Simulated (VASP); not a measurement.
# Pt2W (Immm) in VASP: a series of runs

Pt2W is run at these levels: r2SCAN, LDA; tasks: single point.

Program: VASP 6.6.1. These are calculated values, not measurements. Logs are shortened: lines on timing, memory, paths and dates and some standing lists are left out, and cuts for length are marked.

### Step 1. The cell of the first run

Symmetry: Immm, No. 71, orthorhombic system. Conventional cell: a = 2.754 Å, b = 3.938 Å, c = 8.251 Å, α = 90.00°, β = 90.00°, γ = 90.00°. Within 3.6 Å of Pt (site symmetry mm2) lie 7 Pt at 2.69 to 2.80 Å and 5 W at 2.75 to 2.78 Å. W (site symmetry mmm) has 2 W at 2.75 Å and 10 Pt at 2.75 to 2.78 Å within 3.6 Å.

### Step 2. Single point, r2SCAN

Contents of POSCAR:

```
Pt2W
1.0
   -1.3770614982      1.9688992134      4.1253877181
    1.3770614982     -1.9688992134      4.1253877181
    1.3770614982      1.9688992134     -4.1253877181
Pt W
2 1
Direct
    0.3367753000      0.3367753000      0.0000000000
    0.6632247000      0.6632247000      0.0000000000
    0.0000000000      0.0000000000      0.0000000000
```

Contents of INCAR.step1:

```
SYSTEM = Pt2W
ALGO = Normal
EDIFF = 1E-4
ENCUT = 520
GGA = PE
ISMEAR = -1
LASPH = .TRUE.
LCHARG = .FALSE.
LREAL = .FALSE.
LWAVE = .TRUE.
NBANDS = 24
NELM = 100
PREC = Accurate
SIGMA = 0.05
```

Contents of INCAR.step2:

```
SYSTEM = Pt2W
ALGO = Normal
EDIFF = 1E-7
ENCUT = 520
ISIF = 2
ISMEAR = -1
ISTART = 1
LASPH = .TRUE.
LCHARG = .FALSE.
LMIXTAU = .TRUE.
LREAL = .FALSE.
LWAVE = .FALSE.
METAGGA = R2SCAN
NBANDS = 24
NELM = 100
PREC = Accurate
SIGMA = 0.05
```

Contents of KPOINTS:

```
k-points
0
G
  12 12 12
  0 0 0
```

Potentials or basis: VASP PAW PBE potentials, release 64 (Pt, W_sv).

Launch:

```console
$ cat potpaw_PBE.64/Pt/POTCAR potpaw_PBE.64/W_sv/POTCAR > POTCAR
$ cp INCAR.step1 INCAR
$ mpirun -np 1 vasp_std > vasp.out
$ cp INCAR.step2 INCAR
$ mpirun -np 1 vasp_std > vasp.out
```

OUTCAR:

```text
SYSTEM = Pt2W
   EDIFF = 1E-7
   ENCUT = 520
   ISIF = 2
   ISMEAR = -1
   ISTART = 1
   LASPH = .TRUE.
   LREAL = .FALSE.
   METAGGA = R2SCAN
   NELM = 100
   PREC = Accurate

 ion  position               nearest neighbor table
   1  0.337  0.337  0.000-   2 2.69   3 2.75   3 2.75   3 2.75   3 2.75   3 2.78   2 2.80   2 2.80
                             2 2.80   2 2.80
   2  0.663  0.663  0.000-   1 2.69   3 2.75   3 2.75   3 2.75   3 2.75   3 2.78   1 2.80   1 2.80
                             1 2.80   1 2.80
   3  0.000  0.000  0.000-   2 2.75   2 2.75   2 2.75   1 2.75   2 2.75   1 2.75   1 2.75   1 2.75
                             1 2.78   2 2.78

  LATTYP: Found a body centered orthorhombic cell.
 ALAT       =     2.7541229964
 B/A-ratio  =     1.4297830678
 C/A-ratio  =     2.9957904738

  Lattice vectors:

 A1 = (  -1.3770614982,   1.9688992134,   4.1253877181)
 A2 = (   1.3770614982,  -1.9688992134,   4.1253877181)
 A3 = (   1.3770614982,   1.9688992134,  -4.1253877181)

Analysis of symmetry for initial positions (statically):
=====================================================================
 Subroutine PRICEL returns:
 Original cell was already a primitive cell.

 Routine SETGRP: Setting up the symmetry group for a
 body centered orthorhombic supercell.

 Subroutine GETGRP returns: Found  8 space group operations
 (whereof  8 operations were pure point group operations)
 out of a pool of  8 trial point group operations.

The static configuration has the point symmetry D_2h.

Analysis of symmetry for dynamics (positions and initial velocities):
=====================================================================
 Subroutine PRICEL returns:
 Original cell was already a primitive cell.

 Routine SETGRP: Setting up the symmetry group for a
 body centered orthorhombic supercell.

 Subroutine GETGRP returns: Found  8 space group operations
 (whereof  8 operations were pure point group operations)
 out of a pool of  8 trial point group operations.

The dynamic configuration has the point symmetry D_2h.

 Subroutine INISYM returns: Found  8 space group operations
 (whereof  8 operations are pure point group operations),
 and found     1 'primitive' translations

----------------------------------------------------------------------------------------

                                     Primitive cell

  volume of cell :      44.7406

  direct lattice vectors                    reciprocal lattice vectors
    -1.377061498  1.968899213  4.125387718     0.000000000  0.253949007  0.121200729
     1.377061498 -1.968899213  4.125387718     0.363091990  0.000000000  0.121200729
     1.377061498  1.968899213 -4.125387718     0.363091990  0.253949007  0.000000000

  length of vectors
     4.774063919  4.774063919  4.774063919     0.281388903  0.382786377  0.443086776

  position of ions in fractional coordinates (direct lattice)
     0.336775300  0.336775300  0.000000000
     0.663224700  0.663224700  0.000000000
     0.000000000  0.000000000  0.000000000

  ion indices of the primitive-cell ions
   primitive index   ion index
                 1           1
                 2           2
                 3           3

----------------------------------------------------------------------------------------

 KPOINTS: k-points

Automatic generation of k-mesh.
 Grid dimensions read from file:
 generate k-points for:   12   12   12

 Generating k-lattice:

  Cartesian coordinates                     Fractional coordinates (reciprocal lattice)
     0.000000000  0.021162417  0.010100061     0.083333333  0.000000000 -0.000000000
     0.030257666  0.000000000  0.010100061     0.000000000  0.083333333  0.000000000
     0.030257666  0.021162417  0.000000000    -0.000000000  0.000000000  0.083333333

  Length of vectors
     0.023449075  0.031898865  0.036923898

  Shift w.r.t. Gamma in fractional coordinates (k-lattice)
     0.000000000  0.000000000  0.000000000

 Subroutine IBZKPT returns following result:
 ===========================================

 Found    280 irreducible k-points:

 Following reciprocal coordinates:
            Coordinates               Weight
  0.000000  0.000000  0.000000      1.000000
  0.083333  0.000000  0.000000      4.000000
  0.166667  0.000000  0.000000      4.000000
  0.250000  0.000000  0.000000      4.000000
  0.333333  0.000000  0.000000      4.000000
  0.416667  0.000000 -0.000000      4.000000
[... 16 lines left out ...]
  0.250000  0.166667 -0.000000      8.000000
  0.333333  0.166667  0.000000      8.000000
 [... further k-points ...]
   k-points           NKPTS =    280   k-points in BZ     NKDIM =    280   number of bands    NBANDS=     24
   number of dos      NEDOS =    301   number of ions     NIONS =      3
   total plane-waves  NPLWV =  46656
   dimension x,y,z NGX =    36 NGY =   36 NGZ =   36
   dimension x,y,z NGXF=    72 NGYF=   72 NGZF=   72
   ions per type =               2   1
   NGX,Y,Z   is equivalent  to a cutoff of  12.54, 12.54, 12.54 a.u.
   NGXF,Y,Z  is equivalent  to a cutoff of  25.07, 25.07, 25.07 a.u.
 SYSTEM =  Pt2W
   PREC   = accura    normal or accurate (medium, high low for compatibility)
   ISTART =      1    job   : 0-new  1-cont  2-samecut
   ICHARG =      0    charge: 1-file 2-atom 10-const
   ISPIN  =      1    spin polarized calculation?
   LNONCOLLINEAR =      F non collinear calculations
   LSORBIT =      F    spin-orbit coupling
   LASPH  =      T    aspherical Exc in radial PAW
   ENCUT  =  520.0 eV  38.22 Ry    6.18 a.u.   8.88  8.88  8.88*2*pi/ulx,y,z
   NELM   =    100;   NELMIN=  2; NELMDL=  0     # of ELM steps
   EDIFF  = 0.1E-06   stopping-criterion for ELM
   LREAL  =      F    real-space projection
   EDIFFG = 0.1E-05   stopping-criterion for IOM
   NSW    =      0    number of steps for IOM
   IBRION =     -1    ionic relax: 0-MD 1-quasi-New 2-CG
   NFREE  =      0    steps in history (QN), initial steepest desc. (CG)
   ISIF   =      2    stress and relaxation
   ISYM   =      2    0-nonsym 1-usesym 2-fastsym
   POTIM  = 0.5000    time-step for ionic-motion
   TEBEG  =    0.0;   TEEND  =   0.0 temperature during run
   PSTRESS=    0.0 pullay stress
   NELECT =      34.0000    total number of electrons
   NUPDOWN=      -1.0000    fix difference up-down
   EMIN   =  10.00;   EMAX   =-10.00  energy-range for DOS
   EFERMI =   0.00;   METHOD = LEGACY
   ISMEAR =    -1;   SIGMA  =   0.05  broadening in eV -4-tet -1-fermi 0-gaus
   EFERMI_NEDOS =   21; number of points for ismear=-14 and -15
   IALGO  =     38    algorithm
   IMIX   =      4    mixing-type and parameters
     AMIX     =   0.40;   BMIX     =  1.00
     AMIX_MAG =   1.60;   BMIX_MAG =  1.00
  volume/ion in A,a.u.               =      14.91       100.64
  Fermi-wavevector in a.u.,A,eV,Ry     =   1.493943  2.823142 30.366364  2.231865
  Thomas-Fermi vector in A             =   2.606279
   LORBIT       =      0    0 simple, 1 ext, 2 COOP (PROOUT), +10 PAW based schemes
   METAGGA = R2SCAN    functional components
   LHFCALC =     F    Hartree Fock is set to
   AEXX    =    0.0000 exact exchange contribution
   IVDW    =     0    specifies the selected vdW correction
   LEPSILON=     F    determine dielectric tensor
   LRPA    =     F    only Hartree local field effects (RPA)
 non-spin polarized calculation
  energy-cutoff  :      520.00
  volume of cell :       44.74
 maximum number of plane-waves:      1229
   NGX = 17   NGY = 17   NGZ = 17

 number of electron      33.9999999 magnetization

 Free energy of the ion-electron system (eV)
  ---------------------------------------------------
  ext. energy  EPLUGINS =         0.00000000
  ---------------------------------------------------
  free energy    TOTEN  =      -155.36905121 eV

  energy without entropy =     -155.35693462  energy(sigma->0) =     -155.36299291

 E-fermi :  12.0630     XC(G=0): -14.9875

 val. band max:       12.0586677142   @ k =  -0.1667   0.1667   0.0833
 cond. band min:      12.0634698603   @ k =   0.3333   0.3333   0.0000
 fundamental gap:      0.0048021461
 Fermi energy:        12.0629661924

 k-point     1 :       0.0000    0.0000    0.0000
  band No.  band energies     occupation
      1     -64.6102      2.00000
      2     -28.2256      2.00000
      3     -28.1788      2.00000
      4     -27.5984      2.00000
      5       0.9043      2.00000
      6       5.3271      2.00000
[... 16 lines left out ...]
     23      21.4041      0.00000
     24      21.8838      0.00000

 k-point     2 :       0.0833    0.0000    0.0000
  band No.  band energies     occupation
      1     -64.6101      2.00000
      2     -28.2253      2.00000
      3     -28.1803      2.00000
      4     -27.5984      2.00000
      5       1.0311      2.00000
      6       5.2720      2.00000
[... 16 lines left out ...]
     23      20.1635      0.00000
     24      21.0019      0.00000

 k-point     3 :       0.1667    0.0000    0.0000
  band No.  band energies     occupation
      1     -64.6100      2.00000
      2     -28.2248      2.00000
      3     -28.1843      2.00000
      4     -27.5985      2.00000
      5       1.4020      2.00000
      6       5.1399      2.00000
[... 16 lines left out ...]
     23      19.0747      0.00000
     24      20.2644      0.00000
[... 514 lines left out ...]
 k-point    23 :       0.2500    0.1667   -0.0000
  band No.  band energies     occupation
      1     -64.5945      2.00000
      2     -28.2016      2.00000
      3     -28.1645      2.00000
      4     -27.8278      2.00000
      5       2.9896      2.00000
      6       5.0931      2.00000
[... 16 lines left out ...]
     23      20.0696      0.00000
     24      22.8632      0.00000

 k-point    24 :       0.3333    0.1667    0.0000
  band No.  band energies     occupation
      1     -64.5944      2.00000
      2     -28.2012      2.00000
      3     -28.1693      2.00000
      4     -27.8276      2.00000
      5       3.6978      2.00000
      6       4.8176      2.00000
[... 16 lines left out ...]
     23      19.9984      0.00000
     24      23.8600      0.00000

 [... further k-points ...]

------------------------ aborting loop because EDIFF is reached ----------------------------------------

  FORCE on cell =-STRESS in cart. coord.  units (eV):
  Direction    XX          YY          ZZ          XY          YZ          ZX
  --------------------------------------------------------------------------------------
  -------------------------------------------------------------------------------------
  Total        2.0826027      1.7291600      1.8892339      0.0000000      0.0000000      0.0000000
  in kB       74.5788069     61.9218854     67.6541932      0.0000000      0.0000000      0.0000000
  external PRESSURE =      68.0516285 kB  Pullay stress =       0.0000000 kB

 VOLUME and BASIS-vectors are now :
 -----------------------------------------------------------------------------
  energy-cutoff  :      520.00
  volume of cell :       44.74
      direct lattice vectors                 reciprocal lattice vectors
    -1.377061498  1.968899213  4.125387718     0.000000000  0.253949007  0.121200729
     1.377061498 -1.968899213  4.125387718     0.363091990  0.000000000  0.121200729
     1.377061498  1.968899213 -4.125387718     0.363091990  0.253949007  0.000000000

 POSITION                                       TOTAL-FORCE (eV/Angst)
 -----------------------------------------------------------------------------------
      0.00000      0.00000      2.77866         0.000000      0.000000     -0.058186
      0.00000      0.00000      5.47212        -0.000000     -0.000000      0.058186
      0.00000      0.00000      0.00000         0.000000      0.000000     -0.000000
 -----------------------------------------------------------------------------------
    total drift:                               -0.000000     -0.000000      0.000000

  FREE ENERGIE OF THE ION-ELECTRON SYSTEM (eV)
  ---------------------------------------------------
  free  energy   TOTEN  =      -155.3690512137 eV

  energy  without entropy=     -155.3569346151  energy(sigma->0) =     -155.36299291
```

Run time: 13 min. Hardware: 1 thread of Intel Xeon 6975P-C (Granite Rapids), shared host; peak memory 0.44 GiB.

What came out:

* Free energy: -155.3691 eV
* Pressure: 6.8 GPa
* Largest force: 0.058 eV/Å
* Band gap on the k mesh: zero (bands 17 and 18 overlap by 2.44 eV)

Forces on the atoms (eV/Å):
```
Pt   0.000  0.000 -0.058
Pt   0.000  0.000  0.058
W    0.000  0.000  0.000
```

Levels at points of the mesh, in eV from the Fermi level:
```tsv
k point	band 13	band 14	band 15	band 16	band 17	band 18	band 19	band 20	band 21	band 22
(0.00, 0.00, 0.00)	-3.42	-2.76	-2.40	-2.31	-1.43	-0.89	1.63	2.75	4.21	6.64
(0.50, 0.00, 0.00)	-3.38	-2.60	-2.40	-1.83	-1.24	-0.72	0.98	1.74	2.40	2.87
(0.00, 0.50, 0.00)	-2.33	-1.83	0.20	0.46	0.84	1.64	1.79	1.95	2.55	6.08
(0.50, 0.50, 0.00)	-2.95	-2.93	-0.72	-0.71	-0.47	0.70	1.30	3.33	5.25	6.48
(0.50, 0.50, 0.50)	-3.38	-2.41	-2.25	-2.03	-1.12	1.55	1.95	1.96	2.55	3.09
```

Caveat: the cell stands under pressure; the PAW data sets were made with another functional, which shifts forces and pressure a little; spin-orbit coupling is left out, which moves the levels of the heavy elements.

### Step 3. Single point, LDA

This run uses another cell than the first one, of 15.22 Å³/atom.

Contents of INCAR:

```
SYSTEM = Pt2W
ALGO = Fast ; EDIFF = 1E-7
ENCUT = 520 ; GGA = CA
ISIF = 2 ; ISMEAR = -1
LASPH = .TRUE. ; LCHARG = .TRUE.
LELF = .TRUE. ; LREAL = .FALSE.
LVHAR = .TRUE. ; LWAVE = .FALSE.
NBANDS = 24 ; NELM = 100
PREC = Accurate ; SIGMA = 0.05
```

KPOINTS is that of step 2.

Contents of POSCAR:

```
Pt2W
1.0
   -1.3863662500      1.9822029900      4.1532628050
    1.3863662500     -1.9822029900      4.1532628050
    1.3863662500      1.9822029900     -4.1532628050
Pt W
2 1
Direct
    0.3367753000      0.3367753000      0.0000000000
    0.6632247000      0.6632247000      0.0000000000
    0.0000000000      0.0000000000      0.0000000000
```

Potentials or basis: VASP PAW LDA potentials, release 64 (Pt, W_sv).

Launch:

```console
$ cat potpaw_LDA.64/Pt/POTCAR potpaw_LDA.64/W_sv/POTCAR > POTCAR
$ mpirun -np 1 vasp_std > vasp.out
```

OUTCAR:

```text
SYSTEM = Pt2W
   EDIFF = 1E-7
   ENCUT = 520
   GGA = CA
   ISIF = 2
   ISMEAR = -1
   LASPH = .TRUE.
   LREAL = .FALSE.
   NELM = 100
   PREC = Accurate

 ion  position               nearest neighbor table
   1  0.337  0.337  0.000-   2 2.71   3 2.77   3 2.77   3 2.77   3 2.77   3 2.80   2 2.82   2 2.82
                             2 2.82   2 2.82
   2  0.663  0.663  0.000-   1 2.71   3 2.77   3 2.77   3 2.77   3 2.77   3 2.80   1 2.82   1 2.82
                             1 2.82   1 2.82
   3  0.000  0.000  0.000-   2 2.77   2 2.77   1 2.77   1 2.77   2 2.77   2 2.77   1 2.77   1 2.77
                             1 2.80   2 2.80

  LATTYP: Found a body centered orthorhombic cell.
 ALAT       =     2.7727325000
 B/A-ratio  =     1.4297830678
 C/A-ratio  =     2.9957904738

  Lattice vectors:

 A1 = (  -1.3863662500,   1.9822029900,   4.1532628050)
 A2 = (   1.3863662500,  -1.9822029900,   4.1532628050)
 A3 = (   1.3863662500,   1.9822029900,  -4.1532628050)

Analysis of symmetry for initial positions (statically):
=====================================================================
 Subroutine PRICEL returns:
 Original cell was already a primitive cell.

 Routine SETGRP: Setting up the symmetry group for a
[... 169 lines left out ...]

 E-fermi :  11.7295     XC(G=0): -13.7875

 val. band max:       11.7254482683   @ k =  -0.2500   0.3333   0.0833
 cond. band min:      11.7317565604   @ k =   0.5000   0.1667   0.0833
 fundamental gap:      0.0063082922
 Fermi energy:        11.7295312963

 k-point     1 :       0.0000    0.0000    0.0000
  band No.  band energies     occupation
      1     -62.5038      2.00000
      2     -27.0123      2.00000
      3     -26.9642      2.00000
      4     -26.4380      2.00000
      5       1.2417      2.00000
      6       5.4339      2.00000
[... 637 lines left out ...]
     23      19.0957      0.00000
     24      22.7573      0.00000

 [... further k-points ...]

------------------------ aborting loop because EDIFF is reached ----------------------------------------

  FORCE on cell =-STRESS in cart. coord.  units (eV):
  Direction    XX          YY          ZZ          XY          YZ          ZX
  --------------------------------------------------------------------------------------
  -------------------------------------------------------------------------------------
  Total       -2.4190843     -2.9098292     -2.6987440     -0.0000000      0.0000000      0.0000000
  in kB      -84.8957745   -102.1180650    -94.7102006     -0.0000000      0.0000000      0.0000000
  external PRESSURE =     -93.9080133 kB  Pullay stress =       0.0000000 kB

 VOLUME and BASIS-vectors are now :
 -----------------------------------------------------------------------------
  energy-cutoff  :      520.00
  volume of cell :       45.65
      direct lattice vectors                 reciprocal lattice vectors
    -1.386366250  1.982202990  4.153262805     0.000000000  0.252244600  0.120387277
     1.386366250 -1.982202990  4.153262805     0.360655058  0.000000000  0.120387277
     1.386366250  1.982202990 -4.153262805     0.360655058  0.252244600  0.000000000

 POSITION                                       TOTAL-FORCE (eV/Angst)
 -----------------------------------------------------------------------------------
      0.00000      0.00000      2.79743        -0.000000     -0.000000      0.023168
      0.00000      0.00000      5.50909         0.000000      0.000000     -0.023168
      0.00000      0.00000      0.00000        -0.000000     -0.000000      0.000000
 -----------------------------------------------------------------------------------
    total drift:                               -0.000000     -0.000000      0.000000

  FREE ENERGIE OF THE ION-ELECTRON SYSTEM (eV)
  ---------------------------------------------------
  free  energy   TOTEN  =       -30.2311705831 eV

  energy  without entropy=      -30.2186737902  energy(sigma->0) =      -30.22492219
```

Wall time 11 min (1 thread of Intel Xeon 8259CL, shared host); peak memory 0.41 GiB.

Results:

```yaml
Free_energy: -30.2312 eV
Pressure: -9.4 GPa
Largest_force: 0.023 eV/Å
Band_gap_on_the_k_mesh: zero (bands 17 and 18 overlap by 2.28 eV)
```

Forces on the atoms (eV/Å):
```
Pt   0.000  0.000  0.023
Pt   0.000  0.000 -0.023
W    0.000  0.000  0.000
```

Stress tensor (GPa, compression positive):
```
 -8.49   0.00   0.00
  0.00 -10.21   0.00
  0.00   0.00  -9.47
```

Levels at points of the mesh, in eV from the Fermi level:
```
           k point  band 15  band 16  band 17  band 18  band 19  band 20
(0.00, 0.00, 0.00)    -2.19    -2.13    -1.31    -0.81     1.42     2.51
(0.50, 0.00, 0.00)    -2.22    -1.66    -1.10    -0.56     0.88     1.60
(0.00, 0.50, 0.00)     0.14     0.43     0.75     1.58     1.65     1.92
(0.50, 0.50, 0.00)    -0.66    -0.58    -0.46     0.62     1.21     3.11
(0.50, 0.50, 0.50)    -2.05    -1.85    -1.00     1.58     1.78     1.82
```

Caveat: the cell stands under tension; spin-orbit coupling is left out, which moves the levels of the heavy elements.

(Part 1 of 2 ends here.)
